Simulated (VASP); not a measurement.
# ZrPbO3 (P4/mmm) in VASP: further runs

ZrPbO3 is run at these levels: r2SCAN; tasks: single point.

Program: VASP 6.6.1. These are calculated values, not measurements. Logs are shortened: lines on timing, memory, paths and dates and some standing lists are left out, and cuts for length are marked.

## 1. The cell of the first run

It takes space group P4/mmm (No. 123, tetragonal). Conventional cell: a = 4.097 Å, b = 4.097 Å, c = 4.222 Å, α = 90.00°, β = 90.00°, γ = 90.00°. Zr (site symmetry 4/mmm) has 6 O at 2.05 to 2.11 Å within 2.7 Å. Within 3.8 Å of Pb (site symmetry 4/mmm) lie 12 O at 2.90 to 2.94 Å and 8 Zr at 3.58 Å. Within 2.7 Å of O (site symmetry mmm) lie 2 Zr at 2.05 Å. O (site symmetry 4/mmm) has 2 Zr at 2.11 Å and 4 Pb at 2.90 Å and 8 O at 2.94 Å within 3.0 Å.

## 2. Single point, r2SCAN (strain -0.015 along x and y, +0.015 along z)

Input file POSCAR:

```
ZrPbO3
1.0
    4.0971570253      0.0000000000      0.0000000000
    0.0000000000      4.0971570253      0.0000000000
    0.0000000000      0.0000000000      4.2219435337
Zr Pb O
1 1 3
Direct
    0.0000000000      0.0000000000      0.0000000000
    0.5000000000      0.5000000000      0.5000000000
    0.5000000000      0.0000000000      0.0000000000
    0.0000000000      0.0000000000      0.5000000000
    0.0000000000      0.5000000000      0.0000000000
```

Input file INCAR.step1:

```
SYSTEM = ZrPbO3
PREC = Accurate
ENCUT = 520
ISMEAR = 0
SIGMA = 0.05
LREAL = .False.
LASPH = .True.
NELM = 80
NBANDS = 30
GGA = PE
ALGO = Normal
EDIFF = 1E-4
LWAVE = .True.
LCHARG = .False.
```

Input file INCAR.step2:

```
SYSTEM = ZrPbO3
PREC = Accurate
ENCUT = 520
EDIFF = 1E-7
ISMEAR = 0
SIGMA = 0.05
LREAL = .False.
LASPH = .True.
NELM = 80
ALGO = Normal
ISIF = 2
LWAVE = .False.
LCHARG = .False.
METAGGA = R2SCAN
LMIXTAU = .True.
NBANDS = 30
ISTART = 1
```

Input file KPOINTS:

```
regular mesh
0
Gamma
  6 6 6
  0 0 0
```

Potentials or basis: VASP PAW PBE potentials, release 64 (Zr_sv, Pb_d, O).

Command:

```sh
> cat potpaw_PBE.64/Zr_sv/POTCAR potpaw_PBE.64/Pb_d/POTCAR potpaw_PBE.64/O/POTCAR > POTCAR
> cp INCAR.step1 INCAR
> mpirun -np 1 vasp_std > vasp.out
> cp INCAR.step2 INCAR
> mpirun -np 1 vasp_std > vasp.out
```

OUTCAR:

```text
SYSTEM = ZrPbO3
   PREC = Accurate
   ENCUT = 520
   EDIFF = 1E-7
   ISMEAR = 0
   LREAL = .False.
   LASPH = .True.
   NELM = 80
   ISIF = 2
   METAGGA = R2SCAN
   ISTART = 1

 ion  position               nearest neighbor table
   1  0.000  0.000  0.000-   3 2.05   5 2.05   5 2.05   3 2.05   4 2.11   4 2.11   2 3.58   2 3.58
                             2 3.58   2 3.58   2 3.58   2 3.58   2 3.58   2 3.58
   2  0.500  0.500  0.500-   4 2.90   4 2.90   4 2.90   4 2.90   5 2.94   3 2.94   3 2.94   3 2.94
                             5 2.94   5 2.94   5 2.94   3 2.94   1 3.58   1 3.58   1 3.58   1 3.58
   3  0.500  0.000  0.000-   1 2.05   1 2.05   2 2.94   2 2.94   2 2.94   2 2.94
   4  0.000  0.000  0.500-   1 2.11   1 2.11   2 2.90   2 2.90   2 2.90   2 2.90
   5  0.000  0.500  0.000-   1 2.05   1 2.05   2 2.94   2 2.94   2 2.94   2 2.94

  LATTYP: Found a simple tetragonal cell.
 ALAT       =     4.0971570253
 C/A-ratio  =     1.0304568528

  Lattice vectors:

 A1 = (   4.0971570253,   0.0000000000,   0.0000000000)
 A2 = (   0.0000000000,   4.0971570253,   0.0000000000)
 A3 = (   0.0000000000,   0.0000000000,   4.2219435337)

Analysis of symmetry for initial positions (statically):
=====================================================================
 Subroutine PRICEL returns:
 Original cell was already a primitive cell.

 Routine SETGRP: Setting up the symmetry group for a
 simple tetragonal supercell.

 Subroutine GETGRP returns: Found 16 space group operations
 (whereof 16 operations were pure point group operations)
 out of a pool of 16 trial point group operations.

The static configuration has the point symmetry D_4h.

Analysis of symmetry for dynamics (positions and initial velocities):
=====================================================================
 Subroutine PRICEL returns:
 Original cell was already a primitive cell.

 Routine SETGRP: Setting up the symmetry group for a
 simple tetragonal supercell.

 Subroutine GETGRP returns: Found 16 space group operations
 (whereof 16 operations were pure point group operations)
 out of a pool of 16 trial point group operations.

The dynamic configuration has the point symmetry D_4h.

 Subroutine INISYM returns: Found 16 space group operations
 (whereof 16 operations are pure point group operations),
 and found     1 'primitive' translations

----------------------------------------------------------------------------------------
[... 99 lines left out ...]
   EDIFF  = 0.1E-06   stopping-criterion for ELM
   LREAL  =      F    real-space projection
   EDIFFG = 0.1E-05   stopping-criterion for IOM
   NSW    =      0    number of steps for IOM
   IBRION =     -1    ionic relax: 0-MD 1-quasi-New 2-CG
   NFREE  =      0    steps in history (QN), initial steepest desc. (CG)
   ISIF   =      2    stress and relaxation
   ISYM   =      2    0-nonsym 1-usesym 2-fastsym
   POTIM  = 0.5000    time-step for ionic-motion
   TEBEG  =    0.0;   TEEND  =   0.0 temperature during run
   PSTRESS=    0.0 pullay stress
   NELECT =      44.0000    total number of electrons
   NUPDOWN=      -1.0000    fix difference up-down
   EMIN   =  10.00;   EMAX   =-10.00  energy-range for DOS
   EFERMI =   0.00;   METHOD = LEGACY
   ISMEAR =     0;   SIGMA  =   0.05  broadening in eV -4-tet -1-fermi 0-gaus
   EFERMI_NEDOS =   21; number of points for ismear=-14 and -15
   IALGO  =     38    algorithm
   IMIX   =      4    mixing-type and parameters
     AMIX     =   0.40;   BMIX     =  1.00
     AMIX_MAG =   1.60;   BMIX_MAG =  1.00
  volume/ion in A,a.u.               =      14.17        95.65
  Fermi-wavevector in a.u.,A,eV,Ry     =   1.396582  2.639158 26.537373  1.950442
  Thomas-Fermi vector in A             =   2.519922
   LORBIT       =      0    0 simple, 1 ext, 2 COOP (PROOUT), +10 PAW based schemes
   METAGGA = R2SCAN    functional components
   LHFCALC =     F    Hartree Fock is set to
   AEXX    =    0.0000 exact exchange contribution
   IVDW    =     0    specifies the selected vdW correction
   LEPSILON=     F    determine dielectric tensor
   LRPA    =     F    only Hartree local field effects (RPA)
 non-spin polarized calculation
 Gauss-broadening in eV      SIGMA  =   0.05
  energy-cutoff  :      520.00
  volume of cell :       70.87
 maximum number of plane-waves:      1936
   NGX = 15   NGY = 15   NGZ = 15

 number of electron      43.9999989 magnetization

 Free energy of the ion-electron system (eV)
  ---------------------------------------------------
  ext. energy  EPLUGINS =         0.00000000
  ---------------------------------------------------
  free energy    TOTEN  =      -110.31672875 eV

  energy without entropy =     -110.31672875  energy(sigma->0) =     -110.31672875

 E-fermi :   5.7260     XC(G=0): -11.6660

 val. band max:        5.3290011808   @ k =   0.5000   0.0000   0.0000
 cond. band min:       8.1103254816   @ k =   0.5000   0.0000   0.0000
 fundamental gap:      2.7813243008
 Fermi energy:         5.7260291236

 k-point     1 :       0.0000    0.0000    0.0000
  band No.  band energies     occupation
      1     -43.0611      2.00000
      2     -20.5602      2.00000
      3     -20.5602      2.00000
      4     -20.5125      2.00000
      5     -12.5151      2.00000
      6     -12.1267      2.00000
[... 781 lines left out ...]
     29      14.7400      0.00000
     30      17.5772      0.00000

 [... further k-points ...]

------------------------ aborting loop because EDIFF is reached ----------------------------------------

  FORCE on cell =-STRESS in cart. coord.  units (eV):
  Direction    XX          YY          ZZ          XY          YZ          ZX
  --------------------------------------------------------------------------------------
  -------------------------------------------------------------------------------------
  Total        2.4882313      2.4882313     -0.6956497      0.0000000      0.0000000      0.0000000
  in kB       56.2501510     56.2501510    -15.7261900      0.0000000      0.0000000      0.0000000
  external PRESSURE =      32.2580373 kB  Pullay stress =       0.0000000 kB

 VOLUME and BASIS-vectors are now :
 -----------------------------------------------------------------------------
  energy-cutoff  :      520.00
  volume of cell :       70.87
      direct lattice vectors                 reciprocal lattice vectors
     4.097157025  0.000000000  0.000000000     0.244071680  0.000000000  0.000000000
     0.000000000  4.097157025  0.000000000     0.000000000  0.244071680  0.000000000
     0.000000000  0.000000000  4.221943534     0.000000000  0.000000000  0.236857739

 POSITION                                       TOTAL-FORCE (eV/Angst)
 -----------------------------------------------------------------------------------
      0.00000      0.00000      0.00000         0.000000      0.000000      0.000000
      2.04858      2.04858      2.11097         0.000000      0.000000      0.000000
      2.04858      0.00000      0.00000         0.000000      0.000000      0.000000
      0.00000      0.00000      2.11097         0.000000      0.000000      0.000000
      0.00000      2.04858      0.00000         0.000000      0.000000      0.000000
 -----------------------------------------------------------------------------------
    total drift:                                0.000000     -0.000000      0.000000

  FREE ENERGIE OF THE ION-ELECTRON SYSTEM (eV)
  ---------------------------------------------------
  free  energy   TOTEN  =      -110.3167287497 eV

  energy  without entropy=     -110.3167287497  energy(sigma->0) =     -110.31672875
```

OUTCAR.step1:

```text
SYSTEM = ZrPbO3
   PREC = Accurate
   ENCUT = 520
   ISMEAR = 0
   LREAL = .False.
   LASPH = .True.
[... 1027 lines left out ...]
      2.04858      0.00000      0.00000         0.000000      0.000000      0.000000
      0.00000      0.00000      2.11097         0.000000      0.000000      0.000000
      0.00000      2.04858      0.00000         0.000000      0.000000      0.000000
 -----------------------------------------------------------------------------------
    total drift:                                0.000000     -0.000000      0.000000

  FREE ENERGIE OF THE ION-ELECTRON SYSTEM (eV)
  ---------------------------------------------------
  free  energy   TOTEN  =       -39.1159968648 eV

  energy  without entropy=      -39.1159968648  energy(sigma->0) =      -39.11599686
```

OSZICAR.step1:

```text
N       E                     dE             d eps       ncg     rms          rms(c)
DAV:   1     0.535303854932E+03    0.53530E+03   -0.22896E+04  2400   0.169E+03
DAV:   2     0.129408221115E+02   -0.52236E+03   -0.49179E+03  2690   0.482E+02
DAV:   3    -0.442924421198E+02   -0.57233E+02   -0.55897E+02  2918   0.164E+02
DAV:   4    -0.475252894695E+02   -0.32328E+01   -0.32254E+01  3914   0.347E+01
DAV:   5    -0.476197090852E+02   -0.94420E-01   -0.94374E-01  3364   0.480E+00    0.308E+01
DAV:   6    -0.393403356791E+02    0.82794E+01   -0.39230E+01  3220   0.411E+01    0.116E+01
DAV:   7    -0.391771361033E+02    0.16320E+00   -0.29247E+00  3034   0.103E+01    0.958E+00
DAV:   8    -0.391420883024E+02    0.35048E-01   -0.61180E-01  3372   0.754E+00    0.430E+00
DAV:   9    -0.391150090332E+02    0.27079E-01   -0.11707E-01  3180   0.246E+00    0.469E-01
DAV:  10    -0.391158012569E+02   -0.79222E-03   -0.79647E-03  3484   0.909E-01    0.538E-01
DAV:  11    -0.391160320609E+02   -0.23080E-03   -0.13808E-03  3296   0.343E-01    0.131E-01
DAV:  12    -0.391159968648E+02    0.35196E-04   -0.20453E-04  2380   0.191E-01
   1 F= -.39115997E+02 E0= -.39115997E+02  d E =-.317815E-15
```

Run time: 3.9 min. Hardware: 1 thread of AMD EPYC 7R13 (Zen 3), shared host; peak memory 0.2 GiB.

Results:

| Item | Value |
| --- | --- |
| Free energy | -110.3167 eV |
| Pressure | 3.2 GPa |
| Band gap on the k mesh | 2.78 eV |

Levels at points of the mesh, in eV from the valence-band top:
| k point | band 20 | band 21 | band 22 | band 23 | band 24 | band 25 |
| --- | --- | --- | --- | --- | --- | --- |
| (0.00, 0.00, 0.00) | -0.55 | -0.44 | -0.44 | 4.21 | 4.21 | 4.29 |
| (0.50, 0.00, 0.00) | -0.59 | -0.48 | 0.00 | 2.78 | 4.26 | 5.54 |
| (0.50, 0.50, 0.00) | -1.82 | -0.97 | 0.00 | 4.67 | 5.03 | 5.03 |
| (0.00, 0.00, 0.50) | -0.48 | -0.48 | -0.14 | 2.96 | 4.32 | 5.56 |
| (0.50, 0.00, 0.50) | -1.52 | -0.78 | -0.07 | 4.79 | 4.93 | 4.94 |
| (0.50, 0.50, 0.50) | -0.12 | -0.12 | -0.03 | 6.19 | 6.19 | 6.21 |

Caveat: the cell differs from its parent crystal (strain -0.015 along x and y, +0.015 along z); the cell stands under pressure; the PAW data sets were made with another functional, which shifts forces and pressure a little; spin-orbit coupling is left out, which moves the levels of the heavy elements. A k mesh can miss the band edges.

## 3. Single point, r2SCAN (strain -0.015 along x and y, +0.030 along z)

Changes to POSCAR since step 2:

```diff
@@ -4,3 +4,3 @@
     0.0000000000      4.0971570253      0.0000000000
-    0.0000000000      0.0000000000      4.2219435337
+    0.0000000000      0.0000000000      4.2843367879
 Zr Pb O
```

Input file INCAR.step1:

```
  PREC = Accurate
  ENCUT = 520
  ISMEAR = 0
  SIGMA = 0.05
  LREAL = False
  LASPH = True
  NELM = 100
  NBANDS = 30
  GGA = PE
  ALGO = Normal
  EDIFF = 1E-4
  LWAVE = True
  LCHARG = False
```

Input file INCAR.step2:

```
  PREC = Accurate
  ENCUT = 520
  EDIFF = 1E-6
  ISMEAR = 0
  SIGMA = 0.05
  LREAL = False
  LASPH = True
  NELM = 100
  ALGO = Normal
  ISIF = 2
  LWAVE = False
  LCHARG = False
  METAGGA = R2SCAN
  LMIXTAU = True
  NBANDS = 30
  ISTART = 1
```

Input file KPOINTS:

```
regular mesh
0
Gamma
  6 6 6
```

Potentials or basis: VASP PAW PBE potentials, release 64 (Zr_sv, Pb_d, O).

Command:

```sh
> cat potpaw_PBE.64/Zr_sv/POTCAR potpaw_PBE.64/Pb_d/POTCAR potpaw_PBE.64/O/POTCAR > POTCAR
> cp INCAR.step1 INCAR
> mpirun -np 1 vasp_std > vasp.out
> cp INCAR.step2 INCAR
> mpirun -np 1 vasp_std > vasp.out
```

Wall time 3.5 min (1 thread of AMD EPYC 7R13 (Zen 3), shared host); peak memory 0.2 GiB.

It converged, with:

```
Free energy            : -110.2941 eV
Pressure               : 0.9 GPa
Band gap on the k mesh : 2.68 eV (least direct gap 2.72 eV)
```

Stress tensor (GPa, compression positive):
```
 4.18  0.00  0.00
 0.00  4.18  0.00
 0.00  0.00 -5.64
```

Levels at points of the mesh, in eV from the valence-band top:
| k point | band 18 | band 19 | band 20 | band 21 | band 22 | band 23 | band 24 | band 25 | band 26 | band 27 |
| --- | --- | --- | --- | --- | --- | --- | --- | --- | --- | --- |
| (0.00, 0.00, 0.00) | -1.08 | -1.08 | -0.61 | -0.46 | -0.46 | 4.13 | 4.13 | 4.24 | 6.66 | 7.00 |
| (0.50, 0.00, 0.00) | -1.50 | -1.35 | -0.65 | -0.51 | -0.03 | 2.68 | 4.19 | 5.40 | 5.62 | 7.11 |
| (0.50, 0.50, 0.00) | -2.29 | -2.29 | -1.97 | -1.06 | 0.00 | 4.51 | 4.98 | 4.98 | 6.52 | 6.52 |
| (0.00, 0.00, 0.50) | -1.61 | -1.35 | -0.50 | -0.50 | -0.25 | 2.94 | 4.27 | 5.43 | 5.43 | 7.01 |
| (0.50, 0.00, 0.50) | -2.19 | -1.88 | -1.55 | -0.81 | -0.10 | 4.62 | 4.84 | 4.90 | 6.00 | 6.55 |
| (0.50, 0.50, 0.50) | -3.94 | -3.53 | -0.17 | -0.17 | -0.02 | 6.08 | 6.08 | 6.09 | 7.58 | 7.58 |

Caveat: the cell differs from its parent crystal (strain -0.015 along x and y, +0.030 along z); the PAW data sets were made with another functional, which shifts forces and pressure a little; spin-orbit coupling is left out, which moves the levels of the heavy elements.

## 4. Single point, r2SCAN (strain +0.015 along x and y, -0.030 along z)

Changes to POSCAR since step 3:

```diff
@@ -2,5 +2,5 @@
 1.0
-    4.0971570253      0.0000000000      0.0000000000
-    0.0000000000      4.0971570253      0.0000000000
-    0.0000000000      0.0000000000      4.2843367879
+    4.2219435337      0.0000000000      0.0000000000
+    0.0000000000      4.2219435337      0.0000000000
+    0.0000000000      0.0000000000      4.0347637711
 Zr Pb O
```

Input file INCAR.step1:

```
SYSTEM = ZrPbO3
ALGO = Normal
EDIFF = 1E-4
ENCUT = 520
GGA = PE
ISMEAR = 0
LASPH = .True.
LCHARG = .False.
LREAL = .False.
LWAVE = .True.
NBANDS = 30
NELM = 100
PREC = Accurate
SIGMA = 0.05
```

Input file INCAR.step2:

```
SYSTEM = ZrPbO3
ALGO = Normal
EDIFF = 1E-7
ENCUT = 520
ISIF = 2
ISMEAR = 0
ISTART = 1
LASPH = .True.
LCHARG = .False.
LMIXTAU = .True.
LREAL = .False.
LWAVE = .False.
METAGGA = R2SCAN
NBANDS = 30
NELM = 100
PREC = Accurate
SIGMA = 0.05
```

Input file KPOINTS:

```
k-points
0
Gamma
  6 6 6
  0 0 0
```

Command:

```sh
> cat potpaw_PBE.64/Zr_sv/POTCAR potpaw_PBE.64/Pb_d/POTCAR potpaw_PBE.64/O/POTCAR > POTCAR
> cp INCAR.step1 INCAR
> mpirun -np 1 vasp_std > vasp.out
> cp INCAR.step2 INCAR
> mpirun -np 1 vasp_std > vasp.out
```

Wall time 4.6 min (1 thread of AMD EPYC 7R13 (Zen 3), shared host); peak memory 0.2 GiB.

It converged, with:

```
Free energy            : -110.2848 eV
Pressure               : 0.9 GPa
Band gap on the k mesh : 2.57 eV
```

Stress tensor (GPa, compression positive):
```
-2.92  0.00  0.00
 0.00 -2.92  0.00
 0.00  0.00  8.65
```

Levels at points of the mesh, in eV from the valence-band top:
```csv
k point,band 20,band 21,band 22,band 23,band 24,band 25
"(0.00, 0.00, 0.00)",-0.58,-0.58,-0.40,4.08,4.20,4.20
"(0.50, 0.00, 0.00)",-0.62,-0.44,-0.16,2.85,4.24,5.37
"(0.50, 0.50, 0.00)",-1.36,-0.71,-0.15,4.66,4.66,5.03
"(0.00, 0.00, 0.50)",-0.62,-0.62,0.00,2.57,4.16,5.48
"(0.50, 0.00, 0.50)",-1.86,-1.00,-0.04,4.62,4.74,5.02
"(0.50, 0.50, 0.50)",-0.17,-0.10,-0.10,6.00,6.11,6.11
```

Caveat: the cell differs from its parent crystal (strain +0.015 along x and y, -0.030 along z); the PAW data sets were made with another functional, which shifts forces and pressure a little; spin-orbit coupling is left out, which moves the levels of the heavy elements. A k mesh can miss the band edges.

(Part 1 of 2 ends here.)
